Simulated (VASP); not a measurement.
## LaCrGe3: input slips in a magnetic run and what they do

Some runs on the magnet LaCrGe3 get a fault in the input on purpose. Which of them show, and how? The starting structure is a measured crystal structure from the Crystallography Open Database. The reference starts from ferromagnetic moments.

Program: VASP 6.6.1. Level of theory: Kohn-Sham DFT with plane waves and PAW; PBEsol. Results are calculated unless marked as measured.

## 1. Starting point

The structure is hexagonal, space group P6_3/mmc (No. 194). Conventional cell: a = 6.200 Å, b = 6.200 Å, c = 5.766 Å, α = 90.00°, β = 90.00°, γ = 120.00°. Nearest to La lie 12 Ge at 3.11 to 3.25 Å. Ge has 2 Cr at 2.53 Å and 2 Ge at 2.60 Å and 4 La at 3.11 to 3.25 Å nearest. Nearest to Cr lie 6 Ge at 2.53 Å. Farther neighbours are not listed.

As a file:

```cif
data_structure
_symmetry_space_group_name_H-M 'P6_3/mmc'
_symmetry_Int_Tables_number 194
_cell_length_a 6.2004
_cell_length_b 6.2004
_cell_length_c 5.7660
_cell_angle_alpha 90.000
_cell_angle_beta 90.000
_cell_angle_gamma 120.000
_cell_volume 191.98
loop_
_atom_site_label
_atom_site_type_symbol
_atom_site_symmetry_multiplicity
_atom_site_Wyckoff_symbol
_atom_site_fract_x
_atom_site_fract_y
_atom_site_fract_z
_atom_site_occupancy
La1 La 2 d 0.66667 0.33333 0.25000 1
Ge1 Ge 6 h 0.38670 0.19335 0.75000 1
Cr1 Cr 2 a 0.00000 0.00000 0.50000 1
```

## 2. Reference run

INCAR

```
SYSTEM = LaCrGe3
PREC = Accurate
ENCUT = 400
EDIFF = 1E-06
NELM = 150
ISMEAR = 1
SIGMA = 0.15
LREAL = .FALSE.
ALGO = Normal
GGA = PS
NBANDS = 85
ISPIN = 2
MAGMOM = 0 0 0 0 0 0 0 0 3 3
LMAXMIX = 6
AMIX = 0.2
BMIX = 1E-04
AMIX_MAG = 0.8
BMIX_MAG = 1E-04
LORBIT = 11
LWAVE = .FALSE.
LCHARG = .FALSE.
KPAR = 8
```

POSCAR

```
LaCrGe3
1.0
    6.2004000000      0.0000000000      0.0000000000
   -3.1002000000      5.3697039136      0.0000000000
    0.0000000000      0.0000000000      5.7660000000
La Ge Cr
2 6 2
Direct
    0.6666666667      0.3333333333      0.2500000000
    0.3333333333      0.6666666667      0.7500000000
    0.3866999999      0.1933499999      0.7500000000
    0.1933499999      0.8066500001      0.2500000000
    0.8066500001      0.6133000001      0.7500000000
    0.6133000001      0.8066500001      0.2500000000
    0.8066500001      0.1933499999      0.7500000000
    0.1933499999      0.3866999999      0.2500000000
    0.0000000000      0.0000000000      0.5000000000
    0.0000000000      0.0000000000      0.0000000000
```

KPOINTS

```
Automatic mesh
0
Gamma
6 6 6
0 0 0
```

Potentials, in the order of the species: La, Ge_d and Cr_pv (PBE family, release 64).

Command:

```sh
mpirun -np 8 vasp_std
```

Output:

```text
[banner, memory and clock lines left out]
running    8 mpi-ranks, on    1 nodes
 distrk:  each k-point on    1 cores,    8 groups
 distr:  one band on    1 cores,    1 groups

 POSCAR found type information on POSCAR LaGeCr
 POSCAR found :  3 types and      10 ions
|                                                                             |
|           W    W    AA    RRRRR   N    N  II  N    N   GGGG   !!!           |
|           W    W   A  A   R    R  NN   N  II  NN   N  G    G  !!!           |
|           W    W  A    A  R    R  N N  N  II  N N  N  G       !!!           |
|           W WW W  AAAAAA  RRRRR   N  N N  II  N  N N  G  GGG   !            |
|           WW  WW  A    A  R   R   N   NN  II  N   NN  G    G                |
|           W    W  A    A  R    R  N    N  II  N    N   GGGG   !!!           |
|                                                                             |
|     For optimal performance we recommend to set                             |
|       NCORE = 2 up to number-of-cores-per-socket                            |
|     NCORE specifies how many cores store one orbital (NPAR=cpu/NCORE).      |
|     This setting can greatly improve the performance of VASP for DFT.       |
|     The default, NCORE=1 might be grossly inefficient on modern             |
|     multi-core architectures or massively parallel machines. Do your        |
|     Unfortunately you need to use the default for GW and RPA                |
|     calculations (for HF NCORE is supported but not extensively tested      |
|     yet).                                                                   |
|                                                                             |

|                                                                             |
|               ----> ADVICE to this user running VASP <----                  |
|                                                                             |
|     You enforced a specific xc type in the INCAR file but a different       |
|     [... a line on the potential file left out ...]
|     I HOPE YOU KNOW WHAT YOU ARE DOING!                                     |
|                                                                             |

 LDA part: xc-table for (Slater+PW92), standard interpolation
 POSCAR, INCAR and KPOINTS ok, starting setup
 FFT: planning ... GRIDC
 FFT: planning ... GRID_SOFT
 FFT: planning ... GRID
 WAVECAR not read
 entering main loop
       N       E                     dE             d eps       ncg     rms          rms(c)
DAV:   1     0.159978003464E+04    0.15998E+04   -0.43923E+04 11014   0.319E+03
DAV:   2     0.384012070841E+03   -0.12158E+04   -0.11215E+04  9544   0.869E+02
DAV:   3    -0.383256494417E+01   -0.38784E+03   -0.36110E+03  9672   0.279E+02
DAV:   4    -0.663389875709E+02   -0.62506E+02   -0.58566E+02 13125   0.107E+02
DAV:   5    -0.710274769369E+02   -0.46885E+01   -0.45994E+01 15600   0.320E+01    0.311E+01
DAV:   6    -0.841906111034E+02   -0.13163E+02   -0.18006E+02 14896   0.365E+01    0.448E+01
DAV:   7    -0.649775322496E+02    0.19213E+02   -0.68540E+01 14323   0.358E+01    0.844E+00
DAV:   8    -0.660393963071E+02   -0.10619E+01   -0.13867E+01 16144   0.107E+01    0.639E+00
DAV:   9    -0.657381449079E+02    0.30125E+00   -0.23867E+00 15400   0.558E+00    0.277E+00
DAV:  10    -0.657700534817E+02   -0.31909E-01   -0.52652E-01 16056   0.257E+00    0.203E+00
DAV:  11    -0.657502650191E+02    0.19788E-01   -0.59679E-02 15627   0.109E+00    0.136E+00
DAV:  12    -0.657364188394E+02    0.13846E-01   -0.10320E-01 14672   0.145E+00    0.372E-01
DAV:  13    -0.657363480555E+02    0.70784E-04   -0.10310E-02 14440   0.585E-01    0.268E-01
DAV:  14    -0.657361772186E+02    0.17084E-03   -0.40559E-03 15336   0.338E-01    0.130E-01
DAV:  15    -0.657362767008E+02   -0.99482E-04   -0.52015E-04 16832   0.109E-01    0.757E-02
DAV:  16    -0.657363701366E+02   -0.93436E-04   -0.37196E-04 14944   0.834E-02    0.351E-02
DAV:  17    -0.657363836410E+02   -0.13504E-04   -0.10871E-04 16320   0.446E-02    0.222E-02
DAV:  18    -0.657363967896E+02   -0.13149E-04   -0.41690E-05 13928   0.222E-02    0.120E-02
DAV:  19    -0.657364030164E+02   -0.62268E-05   -0.27125E-05 13416   0.150E-02    0.839E-03
DAV:  20    -0.657364043401E+02   -0.13237E-05   -0.75715E-06 13112   0.104E-02    0.570E-03
DAV:  21    -0.657364038494E+02    0.49074E-06   -0.10929E-06  8056   0.589E-03
   1 F= -.65736404E+02 E0= -.65734728E+02  d E =-.502903E-02  mag=     2.6614
```

Elapsed: 2.8 min, on 8 MPI ranks of AMD EPYC 7R43, shared host; peak memory 4.7 GiB; 22 min of CPU time.

The logs omit lines about the potential files and the build; timing stands in the text.

Parts of OUTCAR (step 2):

```text
ion  position               nearest neighbor table
   1  0.667  0.333  0.250-   6 3.11   8 3.11   4 3.11   4 3.11   6 3.11   8 3.11   5 3.25   5 3.25
                             7 3.25   7 3.25   3 3.25   3 3.25
   2  0.333  0.667  0.750-   3 3.11   5 3.11   7 3.11   7 3.11   3 3.11   5 3.11   8 3.25   8 3.25
                             4 3.25   4 3.25   6 3.25   6 3.25
   3  0.387  0.193  0.750-   9 2.53  10 2.53   5 2.60   7 2.60   2 3.11   2 3.11   1 3.25   1 3.25

  LATTYP: Found a hexagonal cell.
 ALAT       =     6.2004000000
 C/A-ratio  =     0.9299400039

 Subroutine GETGRP returns: Found 24 space group operations
 (whereof 12 operations were pure point group operations)

The static configuration has the point symmetry D_3d.
 The point group associated with its full space group is D_6h.

 Found     28 irreducible k-points:

   k-points           NKPTS =     28   k-points in BZ     NKDIM =     28   number of bands    NBANDS=     85

   dimension x,y,z NGX =    40 NGY =   40 NGZ =   40
   dimension x,y,z NGXF=    80 NGYF=   80 NGZF=   80

   ENCUT  =  400.0 eV  29.40 Ry    5.42 a.u.  10.11 10.11  9.40*2*pi/ulx,y,z

   NELECT =     130.0000    total number of electrons

 k-points in reciprocal lattice and weights: Automatic mesh
   0.00000000  0.00000000  0.00000000       0.005
   0.16666667  0.00000000  0.00000000       0.028
   0.33333333  0.00000000  0.00000000       0.028
   0.50000000  0.00000000  0.00000000       0.014
   0.16666667  0.16666667  0.00000000       0.028
   0.33333333  0.16666667  0.00000000       0.056
   0.33333333  0.33333333  0.00000000       0.009
   0.00000000  0.00000000  0.16666667       0.009
   0.16666667  0.00000000  0.16666667       0.056
[...]
0.33333333  0.16666667  0.50000000       0.056
   0.33333333  0.33333333  0.50000000       0.009

 average (electrostatic) potential at core
       1 -95.4307       2 -95.4307       3 -70.4258       4 -70.4258       5 -70.4258
       6 -70.4258       7 -70.4258       8 -70.4258       9 -67.7898      10 -67.7898

 E-fermi :   8.5066

 spin component 1
 k-point     1 :       0.0000    0.0000    0.0000
  band No.  band energies     occupation
    ...
     62       6.7358      1.00000
     63       7.4661      1.00000
     64       7.4661      1.00000
     65       7.9397      1.00000
     66       7.9397      1.00000
     67       8.7345     -0.02678
     68       8.7345     -0.02678
     69       8.7383     -0.02562
     70       9.2431     -0.00000
     71       9.5645     -0.00000
    ...

 k-point     2 :       0.1667    0.0000    0.0000
  band No.  band energies     occupation
    ...
     62       6.9273      1.00000
     63       7.2047      1.00000
     64       7.5623      1.00000
     65       7.9280      1.00000
     66       7.9428      1.00000
     67       8.8920     -0.00084
     68       8.9936     -0.00002
     69       8.9973     -0.00002
     70       9.1288     -0.00000
     71       9.3068     -0.00000
    ...

 k-point     3 :       0.3333    0.0000    0.0000
  band No.  band energies     occupation
    ...
     62       6.8402      1.00000
     63       7.0000      1.00000
     64       7.7001      1.00000
     65       7.9272      1.00000
     66       7.9449      1.00000
     67       9.0405     -0.00000
     68       9.1333     -0.00000
     69       9.2556     -0.00000
     70       9.3940     -0.00000
     71       9.6221     -0.00000
    ...

 k-point     4 :       0.5000    0.0000    0.0000
  band No.  band energies     occupation
    ...
     62       6.7857      1.00000
     63       7.1529      1.00000
     64       7.4851      1.00000
     65       7.9331      1.00000
     66       7.9451      1.00000
     67       9.0479     -0.00000
     68       9.2320     -0.00000
     69       9.4962     -0.00000
     70       9.6026     -0.00000
     71       9.6311     -0.00000
    ...

 k-point     5 :       0.1667    0.1667    0.0000
  band No.  band energies     occupation
    ...
     62       6.6969      1.00000
     63       7.0201      1.00000
     64       7.7034      1.00000
     65       7.9242      1.00000
     66       7.9468      1.00000
     67       8.8988     -0.00068
     68       9.0343     -0.00000
     69       9.2004     -0.00000
     70       9.2981     -0.00000
     71       9.4974     -0.00000
    ...

 k-point     6 :       0.3333    0.1667    0.0000
  band No.  band energies     occupation
    ...
     62       6.6602      1.00000
     63       7.2032      1.00000
     64       7.7078      1.00000
     65       7.9345      1.00000
     66       7.9474      1.00000
     67       8.8428     -0.00339
     68       9.0306     -0.00000
     69       9.2713     -0.00000
     70       9.5462     -0.00000
     71       9.6099     -0.00000
    ...

  Total       -5.4806880     -5.4806880     -5.5284256     -0.0000000     -0.0000000      0.0000000
  in kB      -45.7405072    -45.7405072    -46.1389138     -0.0000000     -0.0000000      0.0000000
  external PRESSURE =     -45.8733094 kB  Pullay stress =       0.0000000 kB

  energy-cutoff  :      400.00
  volume of cell :      191.98
      direct lattice vectors                 reciprocal lattice vectors
     6.200400000  0.000000000  0.000000000     0.161279917  0.093115004  0.000000000
    -3.100200000  5.369703914  0.000000000     0.000000000  0.186230007  0.000000000
     0.000000000  0.000000000  5.766000000     0.000000000  0.000000000  0.173430454

 POSITION                                       TOTAL-FORCE (eV/Angst)
 -----------------------------------------------------------------------------------
      3.10020      1.78990      1.44150        -0.000000      0.000000     -0.000000
     -0.00000      3.57980      4.32450        -0.000000      0.000000      0.000000
      1.79827      1.03823      4.32450        -0.318416     -0.183838     -0.000000
     -1.30193      4.33147      1.44150        -0.318416      0.183838     -0.000000
      3.10020      3.29324      4.32450        -0.000000      0.367675     -0.000000
      1.30193      4.33147      1.44150         0.318416      0.183838     -0.000000
      4.40213      1.03823      4.32450         0.318416     -0.183838      0.000000
     -0.00000      2.07646      1.44150         0.000000     -0.367675      0.000000
      0.00000      0.00000      2.88300        -0.000000      0.000000     -0.000000
      0.00000      0.00000      0.00000        -0.000000      0.000000     -0.000000
 -----------------------------------------------------------------------------------
    total drift:                               -0.000000      0.000000      0.000000

  FREE ENERGIE OF THE ION-ELECTRON SYSTEM (eV)
  ---------------------------------------------------
  free  energy   TOTEN  =       -65.7364038494 eV

  energy  without entropy=      -65.7313748166  energy(sigma->0) =      -65.73472751

 total charge
# of ion       s       p       d       f       tot
--------------------------------------------------
    1        2.023   5.617   0.770   0.193   8.602
    2        2.023   5.617   0.770   0.193   8.602
    3        1.145   1.223  10.030   0.000  12.398
    4        1.145   1.223  10.030   0.000  12.398
    5        1.145   1.223  10.030   0.000  12.398
    6        1.145   1.223  10.030   0.000  12.398
    7        1.145   1.223  10.030   0.000  12.398
    8        1.145   1.223  10.030   0.000  12.398
    9        0.272   6.261   4.253   0.000  10.786
   10        0.272   6.261   4.253   0.000  10.786
--------------------------------------------------
tot         11.459  31.090  70.228   0.385 113.163

 magnetization (x)
# of ion       s       p       d       f       tot
--------------------------------------------------
    1       -0.004  -0.004  -0.041  -0.018  -0.066
    2       -0.004  -0.004  -0.041  -0.018  -0.066
    3       -0.010  -0.038   0.004   0.000  -0.045
    4       -0.010  -0.038   0.004   0.000  -0.045
    5       -0.010  -0.038   0.004   0.000  -0.045
    6       -0.010  -0.038   0.004   0.000  -0.045
    7       -0.010  -0.038   0.004   0.000  -0.045
    8       -0.010  -0.038   0.004   0.000  -0.045
    9        0.009   0.015   1.557   0.000   1.581
   10        0.009   0.015   1.557   0.000   1.581
--------------------------------------------------
tot         -0.049  -0.207   3.054  -0.036   2.762

[... 6 further parts left out ...]
```

The PAW data sets were made with PBE, which is usual practice but a small mismatch for other functionals. At this level the cell is under a tension of 4.6 GPa, so at these settings it is away from equilibrium.

Reference: the moments inside the Cr spheres have a mean size of 1.58 μB, and the cell carries 2.66 μB, with no gap.

## 3. Run with a total moment fixed by a leftover tag

A slip made on purpose: a total moment fixed by a leftover tag. Against step 2 the input has NUPDOWN = 0 (also changed: NELM).

INCAR, as its differences from that of step 2:

```diff
@@ -4,3 +4,3 @@
 EDIFF = 1E-06
-NELM = 150
+NELM = 60
 ISMEAR = 1
@@ -22 +22,2 @@
 KPAR = 8
+NUPDOWN = 0
```

POSCAR is that of step 2.

KPOINTS is that of step 2.

Command:

```sh
mpirun -np 8 vasp_std
```

Output:

```text
[banner, memory and clock lines left out]
running    8 mpi-ranks, on    1 nodes
[...]
[... a notice as in an earlier step ...]

 [... a notice as in an earlier step ...]

 LDA part: xc-table for (Slater+PW92), standard interpolation
 POSCAR, INCAR and KPOINTS ok, starting setup
[...]
entering main loop
       N       E                     dE             d eps       ncg     rms          rms(c)
DAV:   1     0.159991833734E+04    0.15999E+04   -0.43923E+04 11014   0.319E+03
DAV:   2     0.384157765914E+03   -0.12158E+04   -0.11212E+04  9544   0.869E+02
DAV:   3    -0.354128939504E+01   -0.38770E+03   -0.36107E+03  9672   0.279E+02
DAV:   4    -0.660952116811E+02   -0.62554E+02   -0.58534E+02 13125   0.107E+02
[...]
DAV:  19    -0.653960949125E+02   -0.57199E-05   -0.32444E-05 14056   0.212E-02    0.694E-03
DAV:  20    -0.653960965970E+02   -0.16846E-05   -0.99618E-06 13104   0.915E-03    0.506E-03
DAV:  21    -0.653960966541E+02   -0.57073E-07   -0.14336E-06  8416   0.670E-03
   1 F= -.65396097E+02 E0= -.65396539E+02  d E =0.132822E-02  mag=    -0.0000
```

The job ended after 3 min (8 MPI ranks; peak memory 4.7 GiB; 24 min of CPU time).

From OUTCAR (step 3):

```text
  Total       -5.8466605     -5.8466605     -9.5797755      0.0000000      0.0000000      0.0000000
  in kB      -48.7948259    -48.7948259    -79.9505084      0.0000000      0.0000000      0.0000000
  external PRESSURE =     -59.1800534 kB  Pullay stress =       0.0000000 kB

 POSITION                                       TOTAL-FORCE (eV/Angst)
 -----------------------------------------------------------------------------------
      3.10020      1.78990      1.44150        -0.000000     -0.000000      0.000000
     -0.00000      3.57980      4.32450        -0.000000      0.000000      0.000000
      1.79827      1.03823      4.32450        -0.353217     -0.203930     -0.000000
     -1.30193      4.33147      1.44150        -0.353217      0.203930      0.000000
      3.10020      3.29324      4.32450        -0.000000      0.407860      0.000000
      1.30193      4.33147      1.44150         0.353217      0.203930      0.000000
      4.40213      1.03823      4.32450         0.353217     -0.203930      0.000000
     -0.00000      2.07646      1.44150        -0.000000     -0.407860     -0.000000
      0.00000      0.00000      2.88300        -0.000000      0.000000      0.000000
      0.00000      0.00000      0.00000        -0.000000      0.000000      0.000000
 -----------------------------------------------------------------------------------
    total drift:                               -0.000000      0.000000      0.000000

  FREE ENERGIE OF THE ION-ELECTRON SYSTEM (eV)
  ---------------------------------------------------
  free  energy   TOTEN  =       -65.3960966541 eV

  energy  without entropy=      -65.3974248716  energy(sigma->0) =      -65.39653939

 magnetization (x)
# of ion       s       p       d       f       tot
--------------------------------------------------
    1        0.000   0.000   0.000   0.000   0.000
    2        0.000   0.000   0.000   0.000   0.000
    3        0.000   0.000   0.000   0.000   0.000
    4        0.000   0.000   0.000   0.000   0.000
    5        0.000   0.000   0.000   0.000   0.000
    6        0.000   0.000   0.000   0.000   0.000
    7        0.000   0.000   0.000   0.000   0.000
    8        0.000   0.000   0.000   0.000   0.000
    9       -0.000  -0.000  -0.000   0.000  -0.000
   10       -0.000  -0.000  -0.000   0.000  -0.000
--------------------------------------------------
tot          0.000   0.000  -0.000   0.000  -0.000

[... 2 parts as in an earlier step ...]

[... 1 further part left out ...]
[key lines of the parts left out:]
E-fermi :   8.3896
```

A total moment fixed by a leftover tag: the moments inside the Cr spheres have a mean size of 0.00 μB, and the cell carries 0.00 μB.

(Part 1 of 2 ends here.)

[Lines on the potential files, build, host, timing and source positions are cut from VASP's logs without a mark.]

[Logs are printed without paths, hosts, clocks, repeated set-up lines and the standing remarks that a program may print on its own settings, such as how far it seeks lower states.]

[Hosts, paths, dates, database ids (printed as entryN), source tags and the programs' standing remarks are cut or masked in the printed files.]
